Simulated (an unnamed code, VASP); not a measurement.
# Cross-check of RbAlF4 (I4/mcm) between VASP and the unnamed code, part 2 of 2

Aim: how closely do two programs agree when they are given the same cell, functional and k mesh? Of the first pair: The structure shown is the start of the unnamed-code relaxation below; VASP solves that cell, so the two are compared at the walk's first step.

VASP 6.6.1 and the unnamed code.

So far: Set-up; the unnamed code: relaxation, PBEsol.

## Step 3: VASP: single point, PBEsol, start cell, pair 1

Level of this step: PBEsol; plane waves and PAW (Rb_sv, Al, F) (VASP).

The same cell, functional, mesh and smearing now go to VASP, with its own data sets.

Lines of VASP's logs that name or quote its potential files are left out.

File INCAR:

```
SYSTEM = RbAlF4
PREC = Accurate
ENCUT = 520
EDIFF = 1E-06
NELM = 120
ISMEAR = -1
SIGMA = 0.01
LREAL = Auto
ALGO = Normal
GGA = PS
NBANDS = 248
LORBIT = 11
LWAVE = .FALSE.
LCHARG = .FALSE.
ISIF = 2
LASPH = .TRUE.
GGA_COMPAT = .FALSE.
EFERMI = MIDGAP
KPAR = 8
```

File POSCAR:

```
RbAlF4
1.0
   -5.8096480000      5.8096480000      6.2316820000
    5.8096480000     -5.8096480000      6.2316820000
    5.8096480000      5.8096480000     -6.2316820000
Rb Al F
10 10 40
Direct
    0.0272460692      0.8465433829      0.5000000000
    0.3465433829      0.5272461552      0.5000000861
    0.1534566171      0.6534567032      0.1807027724
    0.4727539308      0.9727539308      0.8192973137
    0.8465433829      0.3465433829      0.8192973137
    0.6534567032      0.4727539308      0.5000000861
    0.9727539308      0.1534566171      0.5000000000
    0.5272461552      0.0272460692      0.1807027724
    0.7500000802      0.7500000802      0.0000000000
    0.2500000000      0.2500000000      0.0000000000
    0.5767831373      0.7077536367      0.2845367740
    0.4232168627      0.2922464494      0.7154633121
    0.2922464494      0.5767832234      0.8690296727
    0.7077536367      0.4232168627      0.1309704994
    0.9232168627      0.2077535506      0.1309704134
    0.7922464494      0.9232168627      0.7154633121
    0.2077536367      0.0767831373      0.2845367740
    0.0767831373      0.7922464494      0.8690295866
    0.5000000000      0.0000000000      0.5000000000
    0.0000000000      0.5000000000      0.5000000000
    0.1400964459      0.6400964459      0.5000000000
    0.3599035541      0.8599035541      0.5000000000
    0.8599035541      0.3599035541      0.5000000000
    0.6400964459      0.1400964459      0.5000000000
    0.7806489309      0.2806489309      0.0612978618
    0.7193511494      0.7806490111      0.5000000000
    0.2806489309      0.2193510691      0.5000000000
    0.2193510691      0.7193511552      0.9387022243
    0.1498073906      0.4386184338      0.8709490661
    0.5676694480      0.2788584047      0.1290509339
    0.5613816522      0.4323306323      0.7111890428
    0.7211416756      0.8501926094      0.2888110433
    0.0676694480      0.9386185141      0.2888110433
    0.0613815662      0.3501926094      0.1290509339
    0.9323307183      0.0613815662      0.7111890428
    0.2211416756      0.9323307183      0.8709491522
    0.8501926094      0.5613815662      0.1290509339
    0.4323306323      0.7211416756      0.8709490661
    0.4386185141      0.5676694480      0.2888110433
    0.2788584105      0.1498073906      0.7111890428
    0.0013567087      0.3442399608      0.3455966695
    0.6557600392      0.0013567087      0.6571167479
    0.3442399608      0.9986432913      0.3428832521
    0.9986432913      0.6557600392      0.6544033305
    0.1557600392      0.4986432913      0.6544033305
    0.8442399608      0.5013567087      0.3455966695
    0.4986432913      0.8442399608      0.3428832521
    0.5013567948      0.1557600392      0.6571168339
    0.0663856055      0.1422953680      0.2086809734
    0.8577047181      0.0663856055      0.9240903235
    0.1422953680      0.9336143945      0.0759097625
    0.9336144748      0.8577047123      0.7913190266
    0.3577046320      0.4336143945      0.7913190266
    0.6422953680      0.5663856055      0.2086809734
    0.4336143945      0.6422953680      0.0759097625
    0.5663856915      0.3577046320      0.9240903235
    0.3501926094      0.2211416756      0.2888110433
    0.7788584907      0.0676694480      0.1290510200
    0.9386185141      0.6498074708      0.8709490661
    0.6498074708      0.7788584907      0.7111890428
```

File KPOINTS:

```
Automatic mesh
0
Gamma
4 4 4
0 0 0
```

Potentials, in the order of the species: Rb_sv, Al and F (PBE family, release 64).

Run with:

```console
$ mpirun -np 8 vasp_std
```

Numbers of over 12 decimals in the logs are rounded to 6 here.

Output:

```text
[banner, memory and clock lines left out]
running    8 mpi-ranks, on    1 nodes
[...]
|                                                                             |
|           W    W    AA    RRRRR   N    N  II  N    N   GGGG   !!!           |
|           W    W   A  A   R    R  NN   N  II  NN   N  G    G  !!!           |
|           W    W  A    A  R    R  N N  N  II  N N  N  G       !!!           |
|           W WW W  AAAAAA  RRRRR   N  N N  II  N  N N  G  GGG   !            |
|           WW  WW  A    A  R   R   N   NN  II  N   NN  G    G                |
|           W    W  A    A  R    R  N    N  II  N    N   GGGG   !!!           |
|                                                                             |
|     For optimal performance we recommend to set                             |
|       NCORE = 2 up to number-of-cores-per-socket                            |
|     NCORE specifies how many cores store one orbital (NPAR=cpu/NCORE).      |
|     This setting can greatly improve the performance of VASP for DFT.       |
[...]
|                                                                             |
|     You enforced a specific xc type in the INCAR file but a different       |
|     [... a line on the potential file left out ...]
|     I HOPE YOU KNOW WHAT YOU ARE DOING!                                     |
|                                                                             |

 LDA part: xc-table for (Slater+PW92), standard interpolation
 POSCAR, INCAR and KPOINTS ok, starting setup
[...]
entering main loop
       N       E                     dE             d eps       ncg     rms          rms(c)
DAV:   1     0.291821197341E+04    0.29182E+04   -0.21934E+05  6496   0.154E+03
DAV:   2    -0.138217654288E+03   -0.30564E+04   -0.29835E+04  7504   0.366E+02
DAV:   3    -0.350347221727E+03   -0.21213E+03   -0.21125E+03  7936   0.956E+01
DAV:   4    -0.354489817608E+03   -0.41426E+01   -0.41341E+01  9056   0.131E+01
[...]
DAV:  14    -0.331160566128E+03    0.17633E-05   -0.54066E-05  7920   0.192E-02    0.222E-02
DAV:  15    -0.331160565167E+03    0.96155E-06   -0.22918E-05  7464   0.139E-02    0.831E-03
DAV:  16    -0.331160564892E+03    0.27441E-06   -0.40040E-06  6632   0.574E-03
   1 F= -.33116056E+03 E0= -.33116056E+03  d E =0.000000E+00
```

Hardware: 8 MPI ranks of AMD EPYC 9R05 (Zen 5), shared host.

Parts of OUTCAR (step 3):

```text
  Total        9.6852415      9.6852415      8.8919039      0.0000000     -0.0000000      0.0000000
  in kB       18.4440429     18.4440429     16.9332543      0.0000000     -0.0000000      0.0000000
  external PRESSURE =      17.9404467 kB  Pullay stress =       0.0000000 kB

 POSITION                                       TOTAL-FORCE (eV/Angst)
 -----------------------------------------------------------------------------------
      7.66465     -1.85500      2.32934        -0.018615      0.018615      0.008550
      3.95464      1.85501      2.32934         0.018615     -0.018615      0.008550
      3.95464     -1.85500      3.90234         0.018615      0.018615     -0.008550
      7.66465      1.85500      3.90234        -0.018615     -0.018615     -0.008550
      1.85500      7.66465      2.32934        -0.018615     -0.018615      0.008550
      1.85500      3.95464      3.90234        -0.018615      0.018615     -0.008550
     -1.85500      7.66465      3.90234         0.018615     -0.018615     -0.008550
     -1.85500      3.95464      2.32934         0.018615      0.018615      0.008550
      0.00000      0.00000      9.34752        -0.000000     -0.000000     -0.000000
      0.00000      0.00000      3.11584        -0.000000     -0.000000     -0.000000
      2.41395      0.89217      6.23168        -0.016634      0.027130     -0.000000
      3.39570      4.91748     -0.00000         0.016634     -0.027130     -0.000000
      6.70181      3.39570      0.00000         0.027130      0.016634     -0.000000
     -0.89217      2.41395      6.23168        -0.027130     -0.016634     -0.000000
[...]
-----------------------------------------------------------------------------------
    total drift:                               -0.006725     -0.013558      0.043477

  FREE ENERGIE OF THE ION-ELECTRON SYSTEM (eV)
  ---------------------------------------------------
  free  energy   TOTEN  =      -331.1605648925 eV

  energy  without entropy=     -331.1605648925  energy(sigma->0) =     -331.16056489

[... 1 further part left out ...]
```

The run ends at a pressure of 1.79 GPa, with forces up to 0.27 eV/Å.

## Step 4: Comparison

Known differences besides the potentials themselves: the cutoff is 420 eV in the unnamed code and 520 eV in VASP (PREC = Accurate, projectors in real space); the unnamed code makes its cores anew for this functional, VASP keeps those of its PBE data sets. Total energies have different zeros and are not compared.

Forces on 7 of the 60 atoms, those with the largest forces and the largest differences (eV/Å; atoms numbered as in POSCAR):

```
atom        unnamed x, y, z           VASP x, y, z
 F21    0.000, 0.000, 0.189    0.000, 0.000, 0.271
 F22   0.000, 0.000, -0.189   0.000, 0.000, -0.271
 F23   0.000, 0.000, -0.189   0.000, 0.000, -0.271
 F24    0.000, 0.000, 0.189    0.000, 0.000, 0.271
 F30  0.002, -0.002, -0.110  0.001, -0.001, -0.177
 F31    0.002, 0.002, 0.110    0.001, 0.001, 0.177
 F32  -0.002, -0.002, 0.110  -0.001, -0.001, 0.177
```

The forces differ by 24 meV/Å r.m.s., which is 32.1 % of the r.m.s. force of 0.075 eV/Å (both taken over all components).

## Step 5: unnamed code: relaxation, PBEsol

This run makes the geometry at which the two programs are then compared. The cell compared in this pair holds 860.51 Å³, against 841.33 Å³ for the pair before.

The structure compared here is the end of the unnamed-code relaxation.

This is the run of step 2 again, met here at its other cell.

## Step 6: VASP: single point, PBEsol, relaxed cell, pair 2

The same cell, functional, mesh and smearing now go to VASP, with its own data sets.

INCAR, as its differences from that of step 3:

```diff
@@ -2,3 +2,3 @@
 PREC = Accurate
-ENCUT = 520
+ENCUT = 600
 EDIFF = 1E-06
```

File POSCAR:

```
RbAlF4
1.0
   -5.8650971090      5.8650971090      6.2537987013
    5.8650971090     -5.8650971090      6.2537987013
    5.8650971090      5.8650971090     -6.2537987013
Rb Al F
10 10 40
Direct
    0.0284470846      0.8459731834      0.5000000000
    0.3459731834      0.5284470846      0.5000000000
    0.1540268166      0.6540268166      0.1824739012
    0.4715529154      0.9715529154      0.8175260988
    0.8459731834      0.3459731834      0.8175260988
    0.6540268166      0.4715529154      0.5000000000
    0.9715529154      0.1540268166      0.5000000000
    0.5284470846      0.0284470846      0.1824739012
    0.7500000000      0.7500000000      0.0000000000
    0.2500000000      0.2500000000      0.0000000000
    0.5770808077      0.7075917637      0.2846725713
    0.4229191923      0.2924082363      0.7153274287
    0.2924082363      0.5770808077      0.8694890440
    0.7075917637      0.4229191923      0.1305109560
    0.9229191923      0.2075917637      0.1305109560
    0.7924082363      0.9229191923      0.7153274287
    0.2075917637      0.0770808077      0.2846725713
    0.0770808077      0.7924082363      0.8694890440
    0.5000000000      0.0000000000      0.5000000000
    0.0000000000      0.5000000000      0.5000000000
    0.1401929169      0.6401929169      0.5000000000
    0.3598070831      0.8598070831      0.5000000000
    0.8598070831      0.3598070831      0.5000000000
    0.6401929169      0.1401929169      0.5000000000
    0.7803561504      0.2803561504      0.0607123008
    0.7196438496      0.7803561504      0.5000000000
    0.2803561504      0.2196438496      0.5000000000
    0.2196438496      0.7196438496      0.9392876992
    0.1500203351      0.4389877669      0.8710693932
    0.5679183737      0.2789509419      0.1289306068
    0.5610122331      0.4320816263      0.7110325682
    0.7210490581      0.8499796649      0.2889674318
    0.0679183737      0.9389877669      0.2889674318
    0.0610122331      0.3499796649      0.1289306068
    0.9320816263      0.0610122331      0.7110325682
    0.2210490581      0.9320816263      0.8710693932
    0.8499796649      0.5610122331      0.1289306068
    0.4320816263      0.7210490581      0.8710693932
    0.4389877669      0.5679183737      0.2889674318
    0.2789509419      0.1500203351      0.7110325682
    0.0016221940      0.3440360391      0.3456582331
    0.6559639609      0.0016221940      0.6575861549
    0.3440360391      0.9983778060      0.3424138451
    0.9983778060      0.6559639609      0.6543417669
    0.1559639609      0.4983778060      0.6543417669
    0.8440360391      0.5016221940      0.3456582331
    0.4983778060      0.8440360391      0.3424138451
    0.5016221940      0.1559639609      0.6575861549
    0.0662462462      0.1422896768      0.2085359230
    0.8577103232      0.0662462462      0.9239565694
    0.1422896768      0.9337537538      0.0760434306
    0.9337537538      0.8577103232      0.7914640770
    0.3577103232      0.4337537538      0.7914640770
    0.6422896768      0.5662462462      0.2085359230
    0.4337537538      0.6422896768      0.0760434306
    0.5662462462      0.3577103232      0.9239565694
    0.3499796649      0.2210490581      0.2889674318
    0.7789509419      0.0679183737      0.1289306068
    0.9389877669      0.6500203351      0.8710693932
    0.6500203351      0.7789509419      0.7110325682
```

KPOINTS is that of step 3.

Run with:

```console
$ mpirun -np 8 vasp_std
```

Output:

```text
[banner, memory and clock lines left out]
running    8 mpi-ranks, on    1 nodes
[...]
[... a notice as in an earlier step ...]

 [... a notice as in an earlier step ...]

 LDA part: xc-table for (Slater+PW92), standard interpolation
 POSCAR, INCAR and KPOINTS ok, starting setup
[...]
entering main loop
       N       E                     dE             d eps       ncg     rms          rms(c)
DAV:   1     0.310580970853E+04    0.31058E+04   -0.23540E+05  6504   0.171E+03
DAV:   2    -0.120103310346E+03   -0.32259E+04   -0.31483E+04  7520   0.382E+02
DAV:   3    -0.349464039758E+03   -0.22936E+03   -0.22839E+03  7848   0.101E+02
DAV:   4    -0.354551489933E+03   -0.50875E+01   -0.50765E+01  8936   0.143E+01
[...]
DAV:  14    -0.331376270186E+03   -0.81791E-05   -0.45176E-05  8152   0.146E-02    0.261E-02
DAV:  15    -0.331376268108E+03    0.20776E-05   -0.23108E-05  7272   0.152E-02    0.119E-02
DAV:  16    -0.331376267328E+03    0.78040E-06   -0.74133E-06  7064   0.723E-03
   1 F= -.33137627E+03 E0= -.33137627E+03  d E =0.000000E+00
```

OUTCAR, selected parts (step 6):

```text
  Total       -1.1693561     -1.1693561      1.0662927      0.0000000      0.0000000      0.0000000
  in kB       -2.1772237     -2.1772237      1.9853300      0.0000000      0.0000000      0.0000000
  external PRESSURE =      -0.7897058 kB  Pullay stress =       0.0000000 kB

 POSITION                                       TOTAL-FORCE (eV/Angst)
 -----------------------------------------------------------------------------------
      7.72742     -1.86232      2.34155         0.006786     -0.006786      0.009530
      4.00278      1.86232      2.34155        -0.006786      0.006786      0.009530
      4.00278     -1.86232      3.91225        -0.006786     -0.006786     -0.009530
      7.72742      1.86232      3.91225         0.006786      0.006786     -0.009530
      1.86232      7.72742      2.34155         0.006786      0.006786      0.009530
      1.86232      4.00278      3.91225         0.006786     -0.006786     -0.009530
     -1.86232      7.72742      3.91225        -0.006786      0.006786     -0.009530
     -1.86232      4.00278      2.34155        -0.006786     -0.006786      0.009530
      0.00000      0.00000      9.38070         0.000000      0.000000      0.000000
      0.00000      0.00000      3.12690         0.000000      0.000000      0.000000
      2.43509      0.90417      6.25380        -0.021953     -0.015827      0.000000
      3.43001      4.96092     -0.00000         0.021953      0.015827      0.000000
      6.76927      3.43001      0.00000        -0.015827      0.021953      0.000000
     -0.90417      2.43509      6.25380         0.015827     -0.021953      0.000000
[...]
-----------------------------------------------------------------------------------
    total drift:                                0.000000      0.000000      0.000000

  FREE ENERGIE OF THE ION-ELECTRON SYSTEM (eV)
  ---------------------------------------------------
  free  energy   TOTEN  =      -331.3762673279 eV

  energy  without entropy=     -331.3762673279  energy(sigma->0) =     -331.37626733

[... 1 further part left out ...]
```

The run ends at a pressure of -0.08 GPa, with forces up to 0.069 eV/Å.

## Step 7: Comparison

What differs besides the data sets and the points named for the pairs above, as far as they apply: the cutoff is 420 eV in the unnamed code and 600 eV in VASP (PREC = Accurate, projectors in real space). Total energies have different zeros and are not compared.

The two programs side by side:

```
              quantity  unnamed  VASP  difference
        pressure (GPa)    0.03  -0.08       +0.11
gap on the k mesh (eV)   6.975  6.961      +0.014
```

Forces on 7 of the 60 atoms, those with the largest forces and the largest differences (eV/Å; atoms numbered as in POSCAR):

```
atom        unnamed x, y, z           VASP x, y, z
 F21    0.000, 0.000, 0.002    0.000, 0.000, 0.069
 F22   0.000, 0.000, -0.002   0.000, 0.000, -0.069
 F23   0.000, 0.000, -0.002   0.000, 0.000, -0.069
 F24    0.000, 0.000, 0.002    0.000, 0.000, 0.069
 F30  0.000, -0.001, -0.001  -0.001, 0.002, -0.064
 F31    0.001, 0.000, 0.001  -0.002, -0.001, 0.064
 F32   -0.001, 0.000, 0.001    0.002, 0.001, 0.064
```

The forces differ by 22 meV/Å r.m.s., where the r.m.s. force is 0.002 eV/Å in the unnamed code and 0.023 eV/Å in VASP: the atoms lie near their places of rest in the unnamed code, so a percentage would say little (all taken over all components). A gap on the mesh is an upper bound, since the band edges may lie between its points.

## Step 8: What came out

| Property | Result |
| --- | --- |
| r.m.s. force difference (single point, PBEsol, start cell, pair 1) | 24 meV/Å |
| r.m.s. force difference (single point, PBEsol, relaxed cell, pair 2) | 22 meV/Å |

What this shows: The r.m.s. force difference is 24 meV/Å (single point, PBEsol, start cell, pair 1), beyond the 12 meV/Å picked in this series as the mark of a large difference. What causes the difference of the single point, PBEsol, start cell, pair 1 pair stays open here. What causes the difference of the single point, PBEsol, relaxed cell, pair 2 pair stays open here. Such differences can come from data sets, numerical settings and the points named under the comparisons, not from the functional's error against experiment.

[Lines on the potential files, build, host, timing and source positions are cut from VASP's logs without a mark.]

[Logs are printed without paths, hosts, clocks, repeated set-up lines and the standing remarks that a program may print on its own settings, such as how far it seeks lower states.]

[Hosts, paths, dates, database ids (printed as entryN), source tags and the programs' standing remarks are cut or masked in the printed files.]

[VASP runs that did not converge can be left out without a line of their own.]
